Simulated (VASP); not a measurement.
# HoAs (Fm-3m) in VASP: reference runs

How does HoAs come out in PBE? The cell is run as given and disturbed.

Program: VASP 6.6.1. These are calculated values, not measurements. Logs are shortened: lines on timing, memory, paths and dates and some standing lists are left out, and cuts for length are marked.

## 1. Starting point

It takes space group Fm-3m (No. 225, cubic). Conventional cell: a = 5.769 Å, b = 5.769 Å, c = 5.769 Å, α = 90.00°, β = 90.00°, γ = 90.00°. Ho (site symmetry m-3m) has 6 As at 2.88 Å as nearest neighbours. As (site symmetry m-3m) has 6 Ho at 2.88 Å as nearest neighbours.

## 2. Single point, PBE, collinear spin, ferromagnetic start

The input, INCAR:

```
SYSTEM = HoAs
PREC = Accurate
ENCUT = 520
EDIFF = 1E-7
ISMEAR = -1
SIGMA = 0.05
LREAL = .FALSE.
LASPH = .TRUE.
NELM = 120
ALGO = Normal
ISIF = 2
LWAVE = .FALSE.
LCHARG = .TRUE.
ISPIN = 2
MAGMOM = 4 0
LORBIT = 11
LMAXMIX = 6
GGA = PE
LELF = .TRUE.
LVHAR = .TRUE.
NBANDS = 24
```

The input, KPOINTS:

```
Automatic mesh
0
G
  8 8 8
  0 0 0
```

The input, POSCAR:

```
HoAs
1.0
    0.0000000000      2.8845000000      2.8845000000
    2.8845000000      0.0000000000      2.8845000000
    2.8845000000      2.8845000000      0.0000000000
Ho As
1 1
Direct
    0.5000000000      0.5000000000      0.5000000000
    0.0000000000      0.0000000000      0.0000000000
```

Potentials or basis: VASP PAW PBE potentials, release 64 (Ho, As).

Command:

```sh
cat potpaw_PBE.64/Ho/POTCAR potpaw_PBE.64/As/POTCAR > POTCAR
mpirun -np 1 vasp_std > vasp.out
```

OUTCAR:

```text
SYSTEM = HoAs
   PREC = Accurate
   ENCUT = 520
   EDIFF = 1E-7
   ISMEAR = -1
   LREAL = .FALSE.
   LASPH = .TRUE.
   NELM = 120
   ISIF = 2
   ISPIN = 2
   LORBIT = 11
   GGA = PE

 ion  position               nearest neighbor table
   1  0.500  0.500  0.500-   2 2.88   2 2.88   2 2.88   2 2.88   2 2.88   2 2.88
   2  0.000  0.000  0.000-   1 2.88   1 2.88   1 2.88   1 2.88   1 2.88   1 2.88

  LATTYP: Found a face centered cubic cell.
 ALAT       =     5.7690000000

  Lattice vectors:

 A1 = (   0.0000000000,   2.8845000000,   2.8845000000)
 A2 = (   2.8845000000,   0.0000000000,   2.8845000000)
 A3 = (   2.8845000000,   2.8845000000,   0.0000000000)

Analysis of symmetry for initial positions (statically):
=====================================================================
 Subroutine PRICEL returns:
 Original cell was already a primitive cell.

 Routine SETGRP: Setting up the symmetry group for a
 face centered cubic supercell.

 Subroutine GETGRP returns: Found 48 space group operations
 (whereof 48 operations were pure point group operations)
 out of a pool of 48 trial point group operations.

The static configuration has the point symmetry O_h .

Analysis of symmetry for dynamics (positions and initial velocities):
=====================================================================
 Subroutine PRICEL returns:
 Original cell was already a primitive cell.

 Routine SETGRP: Setting up the symmetry group for a
 face centered cubic supercell.

 Subroutine GETGRP returns: Found 48 space group operations
 (whereof 48 operations were pure point group operations)
 out of a pool of 48 trial point group operations.

The dynamic configuration has the point symmetry O_h .

Analysis of structural, dynamic, and magnetic symmetry:
=====================================================================
 Subroutine PRICEL returns:
 Original cell was already a primitive cell.

 Routine SETGRP: Setting up the symmetry group for a
 face centered cubic supercell.

 Subroutine GETGRP returns: Found 48 space group operations
 (whereof 48 operations were pure point group operations)
 out of a pool of 48 trial point group operations.

The overall configuration has the point symmetry O_h .

 Subroutine INISYM returns: Found 48 space group operations
[... 114 lines left out ...]
   IALGO  =     38    algorithm
   IMIX   =      4    mixing-type and parameters
     AMIX     =   0.40;   BMIX     =  1.00
     AMIX_MAG =   1.60;   BMIX_MAG =  1.00
  volume/ion in A,a.u.               =      24.00       161.96
  Fermi-wavevector in a.u.,A,eV,Ry     =   1.334500  2.521840 24.230501  1.780892
  Thomas-Fermi vector in A             =   2.463277
   LORBIT       =     11    0 simple, 1 ext, 2 COOP (PROOUT), +10 PAW based schemes
   GGA     = PE    functional components
   LHFCALC =     F    Hartree Fock is set to
   AEXX    =    0.0000 exact exchange contribution
   IVDW    =     0    specifies the selected vdW correction
   LEPSILON=     F    determine dielectric tensor
   LRPA    =     F    only Hartree local field effects (RPA)
 spin polarized calculation
  energy-cutoff  :      520.00
  volume of cell :       48.00
 maximum number of plane-waves:      1308
   NGX = 15   NGY = 15   NGZ = 15

 number of electron      25.9999998 magnetization       3.8658452

 Free energy of the ion-electron system (eV)
  ---------------------------------------------------
  ext. energy  EPLUGINS =         0.00000000
  ---------------------------------------------------
  free energy    TOTEN  =       -14.01529423 eV

  energy without entropy =      -13.99896994  energy(sigma->0) =      -14.00713208

 E-fermi :   3.2689     XC(G=0): -10.4408

 val. band max:        3.2204088425   @ k =   0.2500   0.2500   0.0000
 cond. band min:       3.3021650117   @ k =   0.5000   0.5000   0.0000
 fundamental gap:      0.0817561691
 Fermi energy:         3.2688740119

 spin component 1

 k-point     1 :       0.0000    0.0000    0.0000
  band No.  band energies     occupation
      1     -44.8628      1.00000
      2     -19.6389      1.00000
      3     -19.6389      1.00000
      4     -19.6389      1.00000
      5      -7.5113      1.00000
      6      -0.4232      1.00000
[... 637 lines left out ...]
     23      13.5935      0.00000
     24      13.9270      0.00000

 [... further k-points ...]

 spin component 2

 k-point     1 :       0.0000    0.0000    0.0000
  band No.  band energies     occupation
      1     -43.1733      1.00000
      2     -18.4390      1.00000
      3     -18.4389      1.00000
      4     -18.4389      1.00000
      5      -7.4422      1.00000
      6       2.4267      1.00000
[... 637 lines left out ...]
     23      13.9253      0.00000
     24      14.2266      0.00000

 [... further k-points ...]

------------------------ aborting loop because EDIFF is reached ----------------------------------------

  FORCE on cell =-STRESS in cart. coord.  units (eV):
  Direction    XX          YY          ZZ          XY          YZ          ZX
  --------------------------------------------------------------------------------------
  -------------------------------------------------------------------------------------
  Total        0.8216652      0.8216652      0.8216652      0.0000000      0.0000000     -0.0000000
  in kB       27.4260881     27.4260881     27.4260881      0.0000000      0.0000000     -0.0000000
  external PRESSURE =      27.4260881 kB  Pullay stress =       0.0000000 kB

 VOLUME and BASIS-vectors are now :
 -----------------------------------------------------------------------------
  energy-cutoff  :      520.00
  volume of cell :       48.00
      direct lattice vectors                 reciprocal lattice vectors
     0.000000000  2.884500000  2.884500000    -0.173340267  0.173340267  0.173340267
     2.884500000  0.000000000  2.884500000     0.173340267 -0.173340267  0.173340267
     2.884500000  2.884500000  0.000000000     0.173340267  0.173340267 -0.173340267

 POSITION                                       TOTAL-FORCE (eV/Angst)
 -----------------------------------------------------------------------------------
      2.88450      2.88450      2.88450        -0.000000      0.000000      0.000000
      0.00000      0.00000      0.00000         0.000000     -0.000000     -0.000000
 -----------------------------------------------------------------------------------
    total drift:                                0.000000     -0.000000      0.000000

  FREE ENERGIE OF THE ION-ELECTRON SYSTEM (eV)
  ---------------------------------------------------
  free  energy   TOTEN  =       -14.0152942269 eV

  energy  without entropy=      -13.9989699407  energy(sigma->0) =      -14.00713208

 total charge

# of ion       s       p       d       f       tot
--------------------------------------------------
    1        2.063   5.754   0.492  10.146  18.455
    2        1.210   1.659   0.014   0.000   2.883
--------------------------------------------------
tot          3.273   7.413   0.505  10.146  21.337

 magnetization (x)

# of ion       s       p       d       f       tot
--------------------------------------------------
    1        0.003  -0.026   0.042   3.705   3.723
    2       -0.001   0.008   0.002   0.000   0.008
--------------------------------------------------
tot          0.001  -0.018   0.044   3.705   3.732
```

OSZICAR:

```text
N       E                     dE             d eps       ncg     rms          rms(c)
DAV:   1     0.136667120659E+03    0.13667E+03   -0.96276E+03  3984   0.543E+03
DAV:   2     0.530035140941E+01   -0.13137E+03   -0.12154E+03  3880   0.505E+02
DAV:   3    -0.109980359605E+02   -0.16298E+02   -0.15941E+02  3960   0.938E+01
[... 21 lines left out ...]
DAV:  25    -0.140152937024E+02   -0.28003E-05   -0.65805E-05  4536   0.589E-02    0.106E-01
DAV:  26    -0.140152963802E+02   -0.26779E-05   -0.94479E-06  4912   0.100E-01    0.177E-01
DAV:  27    -0.140152937429E+02    0.26374E-05   -0.29620E-05  3632   0.211E-01    0.567E-02
DAV:  28    -0.140152942012E+02   -0.45832E-06   -0.22958E-06  4752   0.258E-02    0.182E-02
DAV:  29    -0.140152942269E+02   -0.25684E-07   -0.22231E-07  2872   0.119E-02
   1 F= -.14015294E+02 E0= -.14007132E+02  d E =-.163243E-01  mag=     3.8661
```

Wall time 2.6 min (1 thread of Intel Xeon Platinum 8488C (Sapphire Rapids), shared host); peak memory 0.23 GiB.

What came out:

| Quantity | Value |
| --- | --- |
| Free energy | -14.0153 eV |
| Pressure | 2.7 GPa |
| Band gap on the k mesh | none (metal or under the smearing width) |
| Net moment | 3.87 μB per cell |
| Site moments | Ho +3.72; As +0.01 μB |
| Valence electrons inside the program's atomic spheres | Ho 18.45; As 2.88 |

Levels at points of the mesh, in eV from the Fermi level:
Spin up:
| k point | band 12 | band 13 | band 14 | band 15 | band 16 | band 17 | band 18 | band 19 |
| --- | --- | --- | --- | --- | --- | --- | --- | --- |
| (0.00, 0.00, 0.00) | -2.66 | 1.09 | 1.09 | 1.09 | 2.05 | 2.05 | 2.05 | 2.91 |
| (0.50, 0.00, 0.00) | -2.70 | -2.65 | -1.62 | -1.62 | 4.34 | 4.72 | 4.72 | 4.89 |
| (0.50, 0.50, 0.00) | -2.70 | -2.38 | -0.15 | -0.15 | 0.03 | 4.08 | 4.22 | 5.65 |
Spin down:
| k point | band 8 | band 9 | band 10 | band 11 | band 12 | band 13 | band 14 | band 15 |
| --- | --- | --- | --- | --- | --- | --- | --- | --- |
| (0.00, 0.00, 0.00) | -0.84 | -0.40 | -0.40 | -0.40 | 0.59 | 1.67 | 1.67 | 1.67 |
| (0.50, 0.00, 0.00) | -1.49 | -0.91 | -0.91 | -0.84 | 0.14 | 0.18 | 0.18 | 0.68 |
| (0.50, 0.50, 0.00) | -1.14 | -0.91 | -0.28 | -0.28 | 0.16 | 0.27 | 0.60 | 0.60 |

Caveat: the magnetic or orbital state may not be the lowest; spin-orbit coupling is left out, which moves the levels of the heavy elements; without U or exact exchange the f levels are misplaced, which can shift volumes.

(Part 1 of 2 ends here.)
